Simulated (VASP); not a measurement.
Here is a VASP 6.6.1 calculation.

Contents of INCAR:

```
PREC     = Accurate       # precision mode
ENCUT    = 520            # plane-wave cutoff, eV
EDIFF    = 1E-7           # SCF threshold, eV
ISMEAR   = 0              # smearing method
SIGMA    = 0.1            # smearing width, eV
LREAL    = False          # projectors in reciprocal space
LASPH    = True           # aspherical terms in the spheres
NELM     = 100            # most SCF steps
ALGO     = Normal         # electronic algorithm
ISIF     = 2              # what is computed and relaxed
LWAVE    = False          # write WAVECAR
LCHARG   = False          # write CHGCAR
GGA      = PS             # functional
NBANDS   = 16             # bands
```

The input KPOINTS:

```
regular mesh
0
Gamma
  6 6 4
```

File POSCAR:

```
CaSiB
1.0
    4.0130912041      0.0000000000      0.0000000000
   -2.0065456020      3.4754389304      0.0000000000
    0.0000000000      0.0000000000      4.2442775944
Ca B Si
1 1 1
Direct
    0.6666666700      0.3333333300      0.0000000000
    0.0000000000      0.0000000000      0.5000000000
    0.3333333300      0.6666666700      0.5000000000
```

Potentials or basis: VASP PAW PBE potentials, release 64 (Ca_sv, B, Si).

Command:

```console
$ cat potpaw_PBE.64/Ca_sv/POTCAR potpaw_PBE.64/B/POTCAR potpaw_PBE.64/Si/POTCAR > POTCAR
$ mpirun -np 1 vasp_std > vasp.out
```

Task: What does it give for the band gap on the k mesh?

Result: None (metal or under the smearing width).

Task: Estimate the pressure.

Result: -16.5 GPa.

Stress tensor (GPa, compression positive):
```
-23.05   0.00   0.00
  0.00 -23.05   0.00
  0.00   0.00  -3.37
```

Caveat: the k mesh is coarse (spacing up to 0.37 Å⁻¹), so the values aren't converged; so large a pressure means that the cell lies far from this level's equilibrium, or that cutoff or potentials fall short; the potentials were made for another functional, which shifts forces and pressure.

Run time: the PBEsol single point behind this (3 atoms in its input) needed 21 s of wall time on one MPI rank of AMD EPYC 7R13 (Zen 3). The host was shared with other jobs, which can slow a run.
